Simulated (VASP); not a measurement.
# Ca (I4/mmm) in VASP: relaxation of cell and atoms with PBEsol+D3(BJ)

Aim: the relaxation of cell and atoms of Ca with PBEsol+D3(BJ).

All numbers are computed with VASP 6.6.1; they aren't measurements. Logs are shortened: lines on timing, memory, paths and dates and some standing lists are left out, and cuts for length are marked.

### Step 1. The cell of the first run

It takes space group I4/mmm (No. 139, tetragonal). The conventional cell has a = 4.329 Å, b = 4.329 Å, c = 4.306 Å, α = 90.00°, β = 90.00°, γ = 90.00°. Ca (site symmetry 4/mmm) has 14 Ca at 3.74 to 4.33 Å within 4.9 Å.

### Step 2. Relaxation of cell and atoms, PBEsol+D3(BJ)

Input file INCAR:

```
PREC = Accurate
ENCUT = 600
EDIFF = 1E-6
ISMEAR = 1
SIGMA = 0.2
LREAL = F
LASPH = T
NELM = 60
ALGO = Fast
ISIF = 3
LWAVE = F
LCHARG = F
GGA = PS
IVDW = 12
IBRION = 2
NSW = 80
EDIFFG = -0.001
```

Input file KPOINTS:

```
regular mesh
0
Gamma
  10 10 10
```

Input file POSCAR:

```
Ca
1.0
   -2.1644618750      2.1644618750      2.1529842665
    2.1644618750     -2.1644618750      2.1529842665
    2.1644618750      2.1644618750     -2.1529842665
Ca
1
Direct
    0.5000000000      0.5000000000      0.0000000000
```

Potentials or basis: VASP PAW PBE potentials, release 64 (Ca_sv).

On the command line:

```console
cat potpaw_PBE.64/Ca_sv/POTCAR > POTCAR
mpirun -np 1 vasp_std > vasp.out
```

OUTCAR:

```text
PREC = Accurate
   ENCUT = 600
   EDIFF = 1E-6
   ISMEAR = 1
   LREAL = F
   LASPH = T
   NELM = 60
   ISIF = 3
   GGA = PS
   IVDW = 12
   IBRION = 2
   NSW = 80
   EDIFFG = -0.001
 IVDW          = 12

 ion  position               nearest neighbor table
   1  0.500  0.500  0.000-

  LATTYP: Found a body centered tetragonal cell.
 ALAT       =     4.3289237500
 C/A-ratio  =     0.9946972462

  Lattice vectors:

 A1 = (  -2.1644618750,   2.1644618750,   2.1529842665)
 A2 = (   2.1644618750,  -2.1644618750,   2.1529842665)
 A3 = (   2.1644618750,   2.1644618750,  -2.1529842665)

Analysis of symmetry for initial positions (statically):
=====================================================================
 Subroutine PRICEL returns:
 Original cell was already a primitive cell.

 Routine SETGRP: Setting up the symmetry group for a
 body centered tetragonal supercell.

 Subroutine GETGRP returns: Found 16 space group operations
 (whereof 16 operations were pure point group operations)
 out of a pool of 16 trial point group operations.

The static configuration has the point symmetry D_4h.

Analysis of symmetry for dynamics (positions and initial velocities):
=====================================================================
 Subroutine PRICEL returns:
 Original cell was already a primitive cell.

 Routine SETGRP: Setting up the symmetry group for a
 body centered tetragonal supercell.

 Subroutine GETGRP returns: Found 16 space group operations
 (whereof 16 operations were pure point group operations)
 out of a pool of 16 trial point group operations.

The dynamic configuration has the point symmetry D_4h.

 Subroutine INISYM returns: Found 16 space group operations
 (whereof 16 operations are pure point group operations),
 and found     1 'primitive' translations

----------------------------------------------------------------------------------------

                                     Primitive cell

  volume of cell :      40.3460

  direct lattice vectors                    reciprocal lattice vectors
    -2.164461875  2.164461875  2.152984266     0.000000000  0.231004300  0.232235789
     2.164461875 -2.164461875  2.152984266     0.231004300  0.000000000  0.232235789
     2.164461875  2.164461875 -2.152984266     0.231004300  0.231004300  0.000000000

  length of vectors
     3.742343072  3.742343072  3.742343072     0.327561366  0.327561366  0.326689414

  position of ions in fractional coordinates (direct lattice)
     0.500000000  0.500000000  0.000000000

  ion indices of the primitive-cell ions
   primitive index   ion index
                 1           1

----------------------------------------------------------------------------------------

 KPOINTS: regular mesh

Automatic generation of k-mesh.
 Grid dimensions read from file:
 generate k-points for:   10   10   10

 Generating k-lattice:

  Cartesian coordinates                     Fractional coordinates (reciprocal lattice)
     0.000000000  0.023100430  0.023223579     0.100000000 -0.000000000  0.000000000
     0.023100430  0.000000000  0.023223579    -0.000000000  0.100000000  0.000000000
     0.023100430  0.023100430  0.000000000     0.000000000  0.000000000  0.100000000

  Length of vectors
     0.032756137  0.032756137  0.032668941

  Shift w.r.t. Gamma in fractional coordinates (k-lattice)
     0.000000000  0.000000000  0.000000000

 Subroutine IBZKPT returns following result:
 ===========================================

 Found    102 irreducible k-points:

 Following reciprocal coordinates:
            Coordinates               Weight
  0.000000  0.000000  0.000000      1.000000
  0.100000  0.000000 -0.000000      8.000000
  0.200000  0.000000 -0.000000      8.000000
  0.300000  0.000000 -0.000000      8.000000
  0.400000  0.000000 -0.000000      8.000000
  0.500000  0.000000 -0.000000      4.000000
[... 16 lines left out ...]
  0.300000  0.300000 -0.000000      8.000000
  0.400000  0.300000 -0.000000     16.000000
 [... further k-points ...]
   k-points           NKPTS =    102   k-points in BZ     NKDIM =    102   number of bands    NBANDS=      9
   number of dos      NEDOS =    301   number of ions     NIONS =      1
   total plane-waves  NPLWV =  27000
   dimension x,y,z NGX =    30 NGY =   30 NGZ =   30
   dimension x,y,z NGXF=    60 NGYF=   60 NGZF=   60
   ions per type =               1
   NGX,Y,Z   is equivalent  to a cutoff of  13.33, 13.33, 13.33 a.u.
   NGXF,Y,Z  is equivalent  to a cutoff of  26.65, 26.65, 26.65 a.u.
 SYSTEM =  unknown system
   PREC   = accura    normal or accurate (medium, high low for compatibility)
   ISTART =      0    job   : 0-new  1-cont  2-samecut
   ICHARG =      2    charge: 1-file 2-atom 10-const
   ISPIN  =      1    spin polarized calculation?
   LNONCOLLINEAR =      F non collinear calculations
   LSORBIT =      F    spin-orbit coupling
   LASPH  =      T    aspherical Exc in radial PAW
   ENCUT  =  600.0 eV  44.10 Ry    6.64 a.u.   7.47  7.47  7.47*2*pi/ulx,y,z
   NELM   =     60;   NELMIN=  2; NELMDL= -5     # of ELM steps
   EDIFF  = 0.1E-05   stopping-criterion for ELM
   LREAL  =      F    real-space projection
   EDIFFG = -.1E-02   stopping-criterion for IOM
   NSW    =     80    number of steps for IOM
   IBRION =      2    ionic relax: 0-MD 1-quasi-New 2-CG
   NFREE  =      1    steps in history (QN), initial steepest desc. (CG)
   ISIF   =      3    stress and relaxation
   ISYM   =      2    0-nonsym 1-usesym 2-fastsym
   POTIM  = 0.5000    time-step for ionic-motion
   TEBEG  =    0.0;   TEEND  =   0.0 temperature during run
   PSTRESS=    0.0 pullay stress
   NELECT =      10.0000    total number of electrons
   NUPDOWN=      -1.0000    fix difference up-down
   EMIN   =  10.00;   EMAX   =-10.00  energy-range for DOS
   EFERMI =   0.00;   METHOD = LEGACY
   ISMEAR =     1;   SIGMA  =   0.20  broadening in eV -4-tet -1-fermi 0-gaus
   EFERMI_NEDOS =   21; number of points for ismear=-14 and -15
   IALGO  =     68    algorithm
   IMIX   =      4    mixing-type and parameters
     AMIX     =   0.40;   BMIX     =  1.00
     AMIX_MAG =   1.60;   BMIX_MAG =  1.00
  volume/ion in A,a.u.               =      40.35       272.27
  Fermi-wavevector in a.u.,A,eV,Ry     =   1.028351  1.943301 14.388232  1.057505
  Thomas-Fermi vector in A             =   2.162343
   LORBIT       =      0    0 simple, 1 ext, 2 COOP (PROOUT), +10 PAW based schemes
   GGA     = PS    functional components
   LHFCALC =     F    Hartree Fock is set to
   AEXX    =    0.0000 exact exchange contribution
   IVDW    =    12    specifies the selected vdW correction
   LEPSILON=     F    determine dielectric tensor
   LRPA    =     F    only Hartree local field effects (RPA)
 conjugate gradient relaxation of ions
 non-spin polarized calculation
 RMM-DIIS sequential band-by-band and
 Methfessel and Paxton  Order N= 1 SIGMA  =   0.20
  energy-cutoff  :      600.00
  volume of cell :       40.35
 maximum number of plane-waves:      1409
 NGX is ok and might be reduce to    30
   NGX = 15   NGY = 15   NGZ = 15

--------------------------------------- Ionic step        1  -------------------------------------------

 number of electron      10.0000000 magnetization

 number of electron       9.9999998 magnetization

 Free energy of the ion-electron system (eV)
  ---------------------------------------------------
  ext. energy  EPLUGINS =         0.00000000
  ---------------------------------------------------
  free energy    TOTEN  =        -2.11947386 eV

  energy without entropy =       -2.11799884  energy(sigma->0) =       -2.11898219

------------------------ aborting loop because EDIFF is reached ----------------------------------------

 Edisp (eV)   -0.24997

 E8    (eV) :    -0.1807

  FORCE on cell =-STRESS in cart. coord.  units (eV):
  Direction    XX          YY          ZZ          XY          YZ          ZX
  --------------------------------------------------------------------------------------
  -------------------------------------------------------------------------------------
  Total      -0.24743    -0.24743    -0.25200     0.00000     0.00000    -0.00000
  in kB      -9.82552    -9.82552   -10.00734     0.00000     0.00000    -0.00000
  external pressure =       -9.89 kB  Pullay stress =        0.00 kB
[... 94 lines left out ...]
  FREE ENERGIE OF THE ION-ELECTRON SYSTEM (eV)
  ---------------------------------------------------
  free  energy   TOTEN  =        -2.3773638571 eV

  energy  without entropy=       -2.3773132566  energy(sigma->0) =       -2.37734699

[... ionic steps 4 to 77 ...]

--------------------------------------- Ionic step       78  -------------------------------------------

 number of electron      10.0000000 magnetization

------------------------ aborting loop because EDIFF is reached ----------------------------------------

 Edisp (eV)   -0.26668

 E8    (eV) :    -0.1929
[... 67 lines left out ...]
  energy  without entropy=       -2.3785762688  energy(sigma->0) =       -2.37790768

--------------------------------------- Ionic step       80  -------------------------------------------

 number of electron      10.0000000 magnetization

 Free energy of the ion-electron system (eV)
  ---------------------------------------------------
  ext. energy  EPLUGINS =         0.00000000
  ---------------------------------------------------
  free energy    TOTEN  =        -2.11087702 eV

  energy without entropy =       -2.11187714  energy(sigma->0) =       -2.11121039

 E-fermi :   2.3903     XC(G=0):  -8.1532

 val. band max:        2.3707728725   @ k =   0.5000   0.5000   0.3000
 cond. band min:       2.3905418692   @ k =  -0.4000   0.5000   0.4000
 fundamental gap:      0.0197689966
 Fermi energy:         2.3903165381

 k-point     1 :       0.0000    0.0000    0.0000
  band No.  band energies     occupation
      1     -39.2539      2.00000
      2     -20.2348      2.00000
      3     -20.2230      2.00000
      4     -20.2230      2.00000
      5      -1.8933      2.00000
      6       4.6335     -0.00000
      7       4.9075     -0.00000
      8       4.9075     -0.00000
      9       5.8073     -0.00000
[... 265 lines left out ...]
 k-point    24 :       0.4000    0.3000   -0.0000
  band No.  band energies     occupation
      1     -39.2263      2.00000
      2     -20.3879      2.00000
      3     -20.3509      2.00000
      4     -20.2511      2.00000
      5       2.0766      2.04906
      6       2.7203     -0.04155
      7       3.1026     -0.00001
      8       6.0430     -0.00000
      9       6.1339     -0.00000

 [... further k-points ...]

------------------------ aborting loop because EDIFF is reached ----------------------------------------

 Edisp (eV)   -0.26670

 E8    (eV) :    -0.1929

  FORCE on cell =-STRESS in cart. coord.  units (eV):
  Direction    XX          YY          ZZ          XY          YZ          ZX
  --------------------------------------------------------------------------------------
  -------------------------------------------------------------------------------------
  Total      -0.00067    -0.00067     0.00057     0.00000     0.00000     0.00000
  in kB      -0.02841    -0.02841     0.02405     0.00000     0.00000     0.00000
  external pressure =       -0.01 kB  Pullay stress =        0.00 kB
[... 16 lines left out ...]
  FREE ENERGIE OF THE ION-ELECTRON SYSTEM (eV)
  ---------------------------------------------------
  free  energy   TOTEN  =        -2.3775742256 eV

  energy  without entropy=       -2.3785743435  energy(sigma->0) =       -2.37790760

 reached required accuracy - stopping structural energy minimisation
```

Wall time 21 min (1 thread of AMD EPYC 7R43 (Zen 3), shared host); peak memory 0.2 GiB.

What came out:

```
Free energy                            : -2.3776 eV
Relaxed volume                         : 37.94 Å³/atom
Relaxed cell                           : a = 3.669 Å, b = 3.669 Å, c = 3.669 Å, α = 108.10°, β = 108.10°, γ = 112.26°
Space group after relaxing (to 0.05 Å) : I4/mmm (No. 139)
Energy gained by relaxing              : 8.1 meV/atom
Ionic steps                            : 80
Pressure after relaxing                : 0.0 GPa
Band gap on the k mesh                 : zero (band 5 reaches 2.55 eV, above the bottom of band 6 at 2.28 eV)
Dispersion energy per atom             : -0.267 eV
```

Step by step:
| step | energy change (eV) | largest force (eV/Å) | pressure (GPa) | volume (Å³) |
| --- | --- | --- | --- | --- |
| 1 | 0.0000 | 0.0000 | -0.99 | 40.35 |
| 3 | -0.0079 | 0.0000 | -0.02 | 37.94 |
| 5 | -0.0079 | 0.0000 | 0.01 | 37.90 |
| 7 | -0.0079 | 0.0000 | -0.03 | 37.91 |
| 9 | -0.0079 | 0.0000 | -0.02 | 37.90 |
| 11 | -0.0079 | 0.0000 | -0.02 | 37.88 |
| 13 | -0.0079 | 0.0000 | 0.02 | 37.85 |
| 15 | -0.0079 | 0.0000 | 0.01 | 37.85 |
| 17 | -0.0079 | 0.0000 | 0.01 | 37.84 |
| 19 | -0.0079 | 0.0000 | 0.03 | 37.82 |
| 21 | -0.0079 | 0.0000 | 0.06 | 37.79 |
| 23 | -0.0080 | 0.0000 | 0.06 | 37.80 |
| 25 | -0.0079 | 0.0000 | 0.10 | 37.81 |
| 27 | -0.0081 | 0.0000 | 0.07 | 37.81 |
| 29 | -0.0081 | 0.0000 | 0.06 | 37.86 |
| 31 | -0.0081 | 0.0000 | 0.05 | 37.88 |
| 33 | -0.0081 | 0.0000 | 0.02 | 37.92 |
| 35 | -0.0081 | 0.0000 | 0.03 | 37.94 |
| 37 | -0.0081 | 0.0000 | -0.01 | 37.97 |
| 39 | -0.0081 | 0.0000 | -0.02 | 37.95 |
| 41 | -0.0081 | 0.0000 | 0.02 | 37.95 |
| 43 | -0.0081 | 0.0000 | -0.01 | 37.98 |
| 45 | -0.0081 | 0.0000 | 0.00 | 37.97 |
| 47 | -0.0081 | 0.0000 | 0.01 | 37.95 |
| 49 | -0.0081 | 0.0000 | 0.00 | 37.95 |
| 51 | -0.0081 | 0.0000 | 0.00 | 37.95 |
| 53 | -0.0081 | 0.0000 | 0.00 | 37.96 |
| 55 | -0.0081 | 0.0000 | 0.00 | 37.96 |
| 57 | -0.0081 | 0.0000 | -0.01 | 37.96 |
| 59 | -0.0081 | 0.0000 | 0.00 | 37.96 |
| 61 | -0.0081 | 0.0000 | 0.01 | 37.95 |
| 63 | -0.0081 | 0.0000 | 0.02 | 37.92 |
| 65 | -0.0081 | 0.0000 | 0.01 | 37.94 |
| 67 | -0.0081 | 0.0000 | 0.01 | 37.94 |
| 69 | -0.0081 | 0.0000 | -0.01 | 38.02 |
| 71 | -0.0081 | 0.0000 | -0.04 | 38.01 |
| 73 | -0.0081 | 0.0000 | -0.01 | 38.01 |
| 75 | -0.0081 | 0.0000 | -0.02 | 38.01 |
| 77 | -0.0081 | 0.0000 | -0.03 | 37.99 |
| 79 | -0.0081 | 0.0000 | 0.01 | 37.93 |
| 80 | -0.0081 | 0.0000 | 0.00 | 37.94 |

Final structure:
```yaml
crystal:
  lattice:
    - [-2.15382, 2.15382, 2.04465]
    - [2.15382, -2.15382, 2.04465]
    - [2.15382, 2.15382, -2.04465]
  atoms:
    - { symbol: Ca, position: [0.50000, 0.50000, 0.00000] }
```

Levels at points of the mesh, in eV from the Fermi level:
| k point | band 3 | band 4 | band 5 | band 6 | band 7 | band 8 |
| --- | --- | --- | --- | --- | --- | --- |
| (0.00, 0.00, 0.00) | -22.61 | -22.61 | -4.28 | 2.24 | 2.52 | 2.52 |
| (0.50, 0.00, 0.00) | -22.68 | -22.62 | -0.96 | 0.15 | 1.23 | 3.57 |
| (0.50, 0.50, 0.00) | -22.69 | -22.61 | -1.07 | -0.05 | 1.56 | 3.30 |
| (0.50, 0.50, 0.50) | -22.77 | -22.76 | -0.16 | -0.05 | 4.05 | 4.05 |

Caveat: the PAW data sets were made with another functional, which shifts forces and pressure a little; pairwise dispersion overbinds metals, which lowers pressure and volume.
